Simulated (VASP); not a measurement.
# BaIrO3 (Pm-3m) in VASP: further runs

The runs below take BaIrO3 through single point, with r2SCAN.

All numbers are computed with VASP 6.6.1; they aren't measurements. Logs are shortened: lines on timing, memory, paths and dates and some standing lists are left out, and cuts for length are marked.

## 1. The cell of the first run

It takes space group Pm-3m (No. 221, cubic). The conventional cell has a = 4.065 Å, b = 4.065 Å, c = 4.065 Å, α = 90.00°, β = 90.00°, γ = 90.00°. Ba (site symmetry m-3m) has 12 O at 2.87 Å and 8 Ir at 3.52 Å within 3.8 Å. Ir (site symmetry m-3m) has 6 O at 2.03 Å within 2.7 Å. O (site symmetry 4/mmm) has 2 Ir at 2.03 Å within 2.7 Å.

## 2. Single point, r2SCAN (volume scaled by 1.03)

Input file POSCAR:

```
BaIrO3
1.0
    4.0648724161      0.0000000000      0.0000000000
    0.0000000000      4.0648724161      0.0000000000
    0.0000000000      0.0000000000      4.0648724161
Ba Ir O
1 1 3
Direct
    0.5000000000      0.5000000000      0.5000000000
    0.0000000000      0.0000000000      0.0000000000
    0.5000000000      0.0000000000      0.0000000000
    0.0000000000      0.5000000000      0.0000000000
    0.0000000000      0.0000000000      0.5000000000
```

Input file INCAR.step1:

```
SYSTEM = BaIrO3
  PREC = Accurate
  ENCUT = 520
  ISMEAR = 0
  SIGMA = 0.1
  LREAL = .FALSE.
  LASPH = .TRUE.
  NELM = 60
  NBANDS = 26
  GGA = PE
  ALGO = Normal
  EDIFF = 1E-4
  LWAVE = .TRUE.
  LCHARG = .FALSE.
```

Input file INCAR.step2:

```
SYSTEM = BaIrO3
  PREC = Accurate
  ENCUT = 520
  EDIFF = 1E-6
  ISMEAR = 0
  SIGMA = 0.1
  LREAL = .FALSE.
  LASPH = .TRUE.
  NELM = 60
  ALGO = Normal
  ISIF = 2
  LWAVE = .FALSE.
  LCHARG = .FALSE.
  METAGGA = R2SCAN
  LMIXTAU = .TRUE.
  NBANDS = 26
  ISTART = 1
```

Input file KPOINTS:

```
regular mesh
0
G
  10 10 10
  0 0 0
```

Potentials or basis: VASP PAW PBE potentials, release 64 (Ba_sv, Ir, O).

Launch:

```sh
$ cat potpaw_PBE.64/Ba_sv/POTCAR potpaw_PBE.64/Ir/POTCAR potpaw_PBE.64/O/POTCAR > POTCAR
$ cp INCAR.step1 INCAR
$ mpirun -np 1 vasp_std > vasp.out
$ cp INCAR.step2 INCAR
$ mpirun -np 1 vasp_std > vasp.out
```

OUTCAR:

```text
SYSTEM = BaIrO3
   PREC = Accurate
   ENCUT = 520
   EDIFF = 1E-6
   ISMEAR = 0
   LREAL = .FALSE.
   LASPH = .TRUE.
   NELM = 60
   ISIF = 2
   METAGGA = R2SCAN
   ISTART = 1

 ion  position               nearest neighbor table
   1  0.500  0.500  0.500-   3 2.87   4 2.87   5 2.87   3 2.87   4 2.87   3 2.87   5 2.87   3 2.87
                             4 2.87   5 2.87   4 2.87   5 2.87   2 3.52   2 3.52   2 3.52   2 3.52
   2  0.000  0.000  0.000-   3 2.03   4 2.03   5 2.03   5 2.03   4 2.03   3 2.03   1 3.52   1 3.52
                             1 3.52   1 3.52   1 3.52   1 3.52   1 3.52   1 3.52
   3  0.500  0.000  0.000-   2 2.03   2 2.03   1 2.87   1 2.87   1 2.87   1 2.87
   4  0.000  0.500  0.000-   2 2.03   2 2.03   1 2.87   1 2.87   1 2.87   1 2.87
   5  0.000  0.000  0.500-   2 2.03   2 2.03   1 2.87   1 2.87   1 2.87   1 2.87

  LATTYP: Found a simple cubic cell.
 ALAT       =     4.0648724161

  Lattice vectors:

 A1 = (   4.0648724161,   0.0000000000,   0.0000000000)
 A2 = (   0.0000000000,   4.0648724161,   0.0000000000)
 A3 = (   0.0000000000,   0.0000000000,   4.0648724161)

Analysis of symmetry for initial positions (statically):
=====================================================================
 Subroutine PRICEL returns:
 Original cell was already a primitive cell.

 Routine SETGRP: Setting up the symmetry group for a
 simple cubic supercell.

 Subroutine GETGRP returns: Found 48 space group operations
 (whereof 48 operations were pure point group operations)
 out of a pool of 48 trial point group operations.

The static configuration has the point symmetry O_h .

Analysis of symmetry for dynamics (positions and initial velocities):
=====================================================================
 Subroutine PRICEL returns:
 Original cell was already a primitive cell.

 Routine SETGRP: Setting up the symmetry group for a
 simple cubic supercell.

 Subroutine GETGRP returns: Found 48 space group operations
 (whereof 48 operations were pure point group operations)
 out of a pool of 48 trial point group operations.

The dynamic configuration has the point symmetry O_h .

 Subroutine INISYM returns: Found 48 space group operations
 (whereof 48 operations are pure point group operations),
 and found     1 'primitive' translations

----------------------------------------------------------------------------------------

                                     Primitive cell

  volume of cell :      67.1647

  direct lattice vectors                    reciprocal lattice vectors
     4.064872416  0.000000000  0.000000000     0.246010181  0.000000000  0.000000000
     0.000000000  4.064872416  0.000000000     0.000000000  0.246010181  0.000000000
     0.000000000  0.000000000  4.064872416     0.000000000  0.000000000  0.246010181

  length of vectors
     4.064872416  4.064872416  4.064872416     0.246010181  0.246010181  0.246010181

  position of ions in fractional coordinates (direct lattice)
     0.500000000  0.500000000  0.500000000
     0.000000000  0.000000000  0.000000000
     0.500000000  0.000000000  0.000000000
     0.000000000  0.500000000  0.000000000
     0.000000000  0.000000000  0.500000000

  ion indices of the primitive-cell ions
   primitive index   ion index
                 1           1
                 2           2
                 3           3
                 4           4
                 5           5

----------------------------------------------------------------------------------------

 KPOINTS: regular mesh

Automatic generation of k-mesh.
 Grid dimensions read from file:
 generate k-points for:   10   10   10

 Generating k-lattice:

  Cartesian coordinates                     Fractional coordinates (reciprocal lattice)
     0.024601018  0.000000000  0.000000000     0.100000000  0.000000000  0.000000000
     0.000000000  0.024601018  0.000000000     0.000000000  0.100000000  0.000000000
     0.000000000  0.000000000  0.024601018     0.000000000  0.000000000  0.100000000

  Length of vectors
     0.024601018  0.024601018  0.024601018

  Shift w.r.t. Gamma in fractional coordinates (k-lattice)
     0.000000000  0.000000000  0.000000000

 Subroutine IBZKPT returns following result:
 ===========================================

 Found     56 irreducible k-points:

 Following reciprocal coordinates:
            Coordinates               Weight
  0.000000  0.000000  0.000000      1.000000
  0.100000  0.000000  0.000000      6.000000
  0.200000  0.000000  0.000000      6.000000
  0.300000  0.000000  0.000000      6.000000
  0.400000  0.000000  0.000000      6.000000
  0.500000  0.000000  0.000000      3.000000
[... 16 lines left out ...]
  0.200000  0.100000  0.100000     24.000000
  0.300000  0.100000  0.100000     24.000000
 [... further k-points ...]
   k-points           NKPTS =     56   k-points in BZ     NKDIM =     56   number of bands    NBANDS=     26
   number of dos      NEDOS =    301   number of ions     NIONS =      5
   total plane-waves  NPLWV =  27000
   dimension x,y,z NGX =    30 NGY =   30 NGZ =   30
   dimension x,y,z NGXF=    60 NGYF=   60 NGZF=   60
   ions per type =               1   1   3
   NGX,Y,Z   is equivalent  to a cutoff of  12.27, 12.27, 12.27 a.u.
   NGXF,Y,Z  is equivalent  to a cutoff of  24.54, 24.54, 24.54 a.u.
 SYSTEM =  BaIrO3
   PREC   = accura    normal or accurate (medium, high low for compatibility)
   ISTART =      1    job   : 0-new  1-cont  2-samecut
   ICHARG =      0    charge: 1-file 2-atom 10-const
   ISPIN  =      1    spin polarized calculation?
   LNONCOLLINEAR =      F non collinear calculations
   LSORBIT =      F    spin-orbit coupling
   LASPH  =      T    aspherical Exc in radial PAW
   ENCUT  =  520.0 eV  38.22 Ry    6.18 a.u.   7.56  7.56  7.56*2*pi/ulx,y,z
   NELM   =     60;   NELMIN=  2; NELMDL=  0     # of ELM steps
   EDIFF  = 0.1E-05   stopping-criterion for ELM
   LREAL  =      F    real-space projection
   EDIFFG = 0.1E-04   stopping-criterion for IOM
   NSW    =      0    number of steps for IOM
   IBRION =     -1    ionic relax: 0-MD 1-quasi-New 2-CG
   NFREE  =      0    steps in history (QN), initial steepest desc. (CG)
   ISIF   =      2    stress and relaxation
   ISYM   =      2    0-nonsym 1-usesym 2-fastsym
   POTIM  = 0.5000    time-step for ionic-motion
   TEBEG  =    0.0;   TEEND  =   0.0 temperature during run
   PSTRESS=    0.0 pullay stress
   NELECT =      37.0000    total number of electrons
   NUPDOWN=      -1.0000    fix difference up-down
   EMIN   =  10.00;   EMAX   =-10.00  energy-range for DOS
   EFERMI =   0.00;   METHOD = LEGACY
   ISMEAR =     0;   SIGMA  =   0.10  broadening in eV -4-tet -1-fermi 0-gaus
   EFERMI_NEDOS =   21; number of points for ismear=-14 and -15
   IALGO  =     38    algorithm
   IMIX   =      4    mixing-type and parameters
     AMIX     =   0.40;   BMIX     =  1.00
     AMIX_MAG =   1.60;   BMIX_MAG =  1.00
  volume/ion in A,a.u.               =      13.43        90.65
  Fermi-wavevector in a.u.,A,eV,Ry     =   1.342029  2.536067 24.504653  1.801041
  Thomas-Fermi vector in A             =   2.470215
   LORBIT       =      0    0 simple, 1 ext, 2 COOP (PROOUT), +10 PAW based schemes
   METAGGA = R2SCAN    functional components
   LHFCALC =     F    Hartree Fock is set to
   AEXX    =    0.0000 exact exchange contribution
   IVDW    =     0    specifies the selected vdW correction
   LEPSILON=     F    determine dielectric tensor
   LRPA    =     F    only Hartree local field effects (RPA)
 non-spin polarized calculation
 Gauss-broadening in eV      SIGMA  =   0.10
  energy-cutoff  :      520.00
  volume of cell :       67.16
 maximum number of plane-waves:      1856
   NGX = 15   NGY = 15   NGZ = 15

 number of electron      36.9999976 magnetization

 Free energy of the ion-electron system (eV)
  ---------------------------------------------------
  ext. energy  EPLUGINS =         0.00000000
  ---------------------------------------------------
  free energy    TOTEN  =      -105.04708878 eV

  energy without entropy =     -105.03017287  energy(sigma->0) =     -105.03863083

 E-fermi :   4.6501     XC(G=0): -12.0537

 val. band max:        4.6422896629   @ k =   0.5000   0.3000   0.1000
 cond. band min:       4.6665702840   @ k =   0.4000   0.4000   0.0000
 fundamental gap:      0.0242806211
 Fermi energy:         4.6500684934

 k-point     1 :       0.0000    0.0000    0.0000
  band No.  band energies     occupation
      1     -22.5198      2.00000
      2     -15.4605      2.00000
      3     -14.7613      2.00000
      4     -14.7612      2.00000
      5      -7.2621      2.00000
      6      -7.2621      2.00000
[... 18 lines left out ...]
     25      12.0883      0.00000
     26      12.0883      0.00000

 k-point     2 :       0.1000    0.0000    0.0000
  band No.  band energies     occupation
      1     -22.5099      2.00000
      2     -15.4538      2.00000
      3     -14.7586      2.00000
      4     -14.7463      2.00000
      5      -7.2496      2.00000
      6      -7.2496      2.00000
[... 18 lines left out ...]
     25      12.0520      0.00000
     26      12.1876      0.00000

 k-point     3 :       0.2000    0.0000    0.0000
  band No.  band energies     occupation
      1     -22.4836      2.00000
      2     -15.4580      2.00000
      3     -14.7522      2.00000
      4     -14.6814      2.00000
      5      -7.2166      2.00000
      6      -7.2166      2.00000
[... 572 lines left out ...]
 k-point    23 :       0.2000    0.1000    0.1000
  band No.  band energies     occupation
      1     -22.4661      2.00000
      2     -15.4092      2.00000
      3     -14.7302      2.00000
      4     -14.6875      2.00000
      5      -7.2660      2.00000
      6      -7.2503      2.00000
[... 18 lines left out ...]
     25      12.1850      0.00000
     26      12.4675      0.00000

 k-point    24 :       0.3000    0.1000    0.1000
  band No.  band energies     occupation
      1     -22.4350      2.00000
      2     -15.4236      2.00000
      3     -14.7196      2.00000
      4     -14.5755      2.00000
      5      -7.2320      2.00000
      6      -7.2203      2.00000
[... 18 lines left out ...]
     25      12.1487      0.00000
     26      12.6357      0.00000

 [... further k-points ...]

------------------------ aborting loop because EDIFF is reached ----------------------------------------

  FORCE on cell =-STRESS in cart. coord.  units (eV):
  Direction    XX          YY          ZZ          XY          YZ          ZX
  --------------------------------------------------------------------------------------
  -------------------------------------------------------------------------------------
  Total       -0.8629749     -0.8629749     -0.8629749      0.0000000      0.0000000      0.0000000
  in kB      -20.5858114    -20.5858114    -20.5858114      0.0000000      0.0000000      0.0000000
  external PRESSURE =     -20.5858114 kB  Pullay stress =       0.0000000 kB

 VOLUME and BASIS-vectors are now :
 -----------------------------------------------------------------------------
  energy-cutoff  :      520.00
  volume of cell :       67.16
      direct lattice vectors                 reciprocal lattice vectors
     4.064872416  0.000000000  0.000000000     0.246010181  0.000000000  0.000000000
     0.000000000  4.064872416  0.000000000     0.000000000  0.246010181  0.000000000
     0.000000000  0.000000000  4.064872416     0.000000000  0.000000000  0.246010181

 POSITION                                       TOTAL-FORCE (eV/Angst)
 -----------------------------------------------------------------------------------
      2.03244      2.03244      2.03244         0.000000      0.000000      0.000000
      0.00000      0.00000      0.00000         0.000000      0.000000      0.000000
      2.03244      0.00000      0.00000         0.000000      0.000000      0.000000
      0.00000      2.03244      0.00000         0.000000      0.000000      0.000000
      0.00000      0.00000      2.03244         0.000000      0.000000      0.000000
 -----------------------------------------------------------------------------------
    total drift:                                0.000000     -0.000000      0.000000

  FREE ENERGIE OF THE ION-ELECTRON SYSTEM (eV)
  ---------------------------------------------------
  free  energy   TOTEN  =      -105.0470887822 eV

  energy  without entropy=     -105.0301728697  energy(sigma->0) =     -105.03863083
```

It took 6.7 min on 1 thread of Oxide Virtual Turin-like, shared host; peak memory 0.21 GiB.

Results:

```yaml
Free_energy: -105.0471 eV
Pressure: -2.1 GPa
```

Caveat: the PAW data sets were made with another functional, which shifts forces and pressure a little; spin-orbit coupling is left out, which moves the levels of the heavy elements; an odd number of electrons without spin polarisation forces a metal; a magnetic or distorted state may lie lower.

## 3. Single point, r2SCAN (volume scaled by 1.06)

POSCAR: that of step 2 with these lines changed.

```diff
@@ -2,5 +2,5 @@
 1.0
-    4.0648724161      0.0000000000      0.0000000000
-    0.0000000000      4.0648724161      0.0000000000
-    0.0000000000      0.0000000000      4.0648724161
+    4.1039601256      0.0000000000      0.0000000000
+    0.0000000000      4.1039601256      0.0000000000
+    0.0000000000      0.0000000000      4.1039601256
 Ba Ir O
```

Input file INCAR.step1:

```
SYSTEM = BaIrO3
ALGO = Normal ; EDIFF = 1E-4
ENCUT = 520 ; GGA = PE
ISMEAR = 0 ; LASPH = .True.
LCHARG = .False. ; LREAL = .False.
LWAVE = .True. ; NBANDS = 26
NELM = 80 ; PREC = Accurate
SIGMA = 0.1
```

Input file INCAR.step2:

```
SYSTEM = BaIrO3
ALGO = Normal ; EDIFF = 1E-7
ENCUT = 520 ; ISIF = 2
ISMEAR = 0 ; ISTART = 1
LASPH = .True. ; LCHARG = .False.
LMIXTAU = .True. ; LREAL = .False.
LWAVE = .False. ; METAGGA = R2SCAN
NBANDS = 26 ; NELM = 80
PREC = Accurate ; SIGMA = 0.1
```

Input file KPOINTS:

```
k-points
0
Gamma
  10 10 10
  0 0 0
```

Potentials or basis: VASP PAW PBE potentials, release 64 (Ba_sv, Ir, O).

Launch:

```sh
$ cat potpaw_PBE.64/Ba_sv/POTCAR potpaw_PBE.64/Ir/POTCAR potpaw_PBE.64/O/POTCAR > POTCAR
$ cp INCAR.step1 INCAR
$ mpirun -np 1 vasp_std > vasp.out
$ cp INCAR.step2 INCAR
$ mpirun -np 1 vasp_std > vasp.out
```

Run time: 5.3 min. Hardware: 1 thread of Oxide Virtual Turin-like, shared host; peak memory 0.23 GiB.

The run converged. Its results:

| Quantity | Value |
| --- | --- |
| Free energy | -104.9948 eV |
| Pressure | -6.7 GPa |

Levels at points of the mesh, in eV from the Fermi level:
```
           k point  band 15  band 16  band 17  band 18  band 19  band 20  band 21  band 22  band 23  band 24
(0.00, 0.00, 0.00)    -2.75    -2.75    -2.12    -2.12    -2.12    -0.27    -0.27     4.03     4.03     4.66
(0.50, 0.00, 0.00)    -2.98    -2.69    -2.69    -0.26    -0.11    -0.11     2.27     5.82     6.32     7.06
(0.50, 0.50, 0.00)    -2.67    -1.82    -0.22    -0.22     0.20     0.82     5.65     6.51     6.89     8.55
(0.50, 0.50, 0.50)    -1.75    -1.75     0.61     0.61     0.61     5.41     5.41     5.41     5.65     5.65
```

Caveat: the PAW data sets were made with another functional, which shifts forces and pressure a little; spin-orbit coupling is left out, which moves the levels of the heavy elements; an odd number of electrons without spin polarisation forces a metal; a magnetic or distorted state may lie lower.
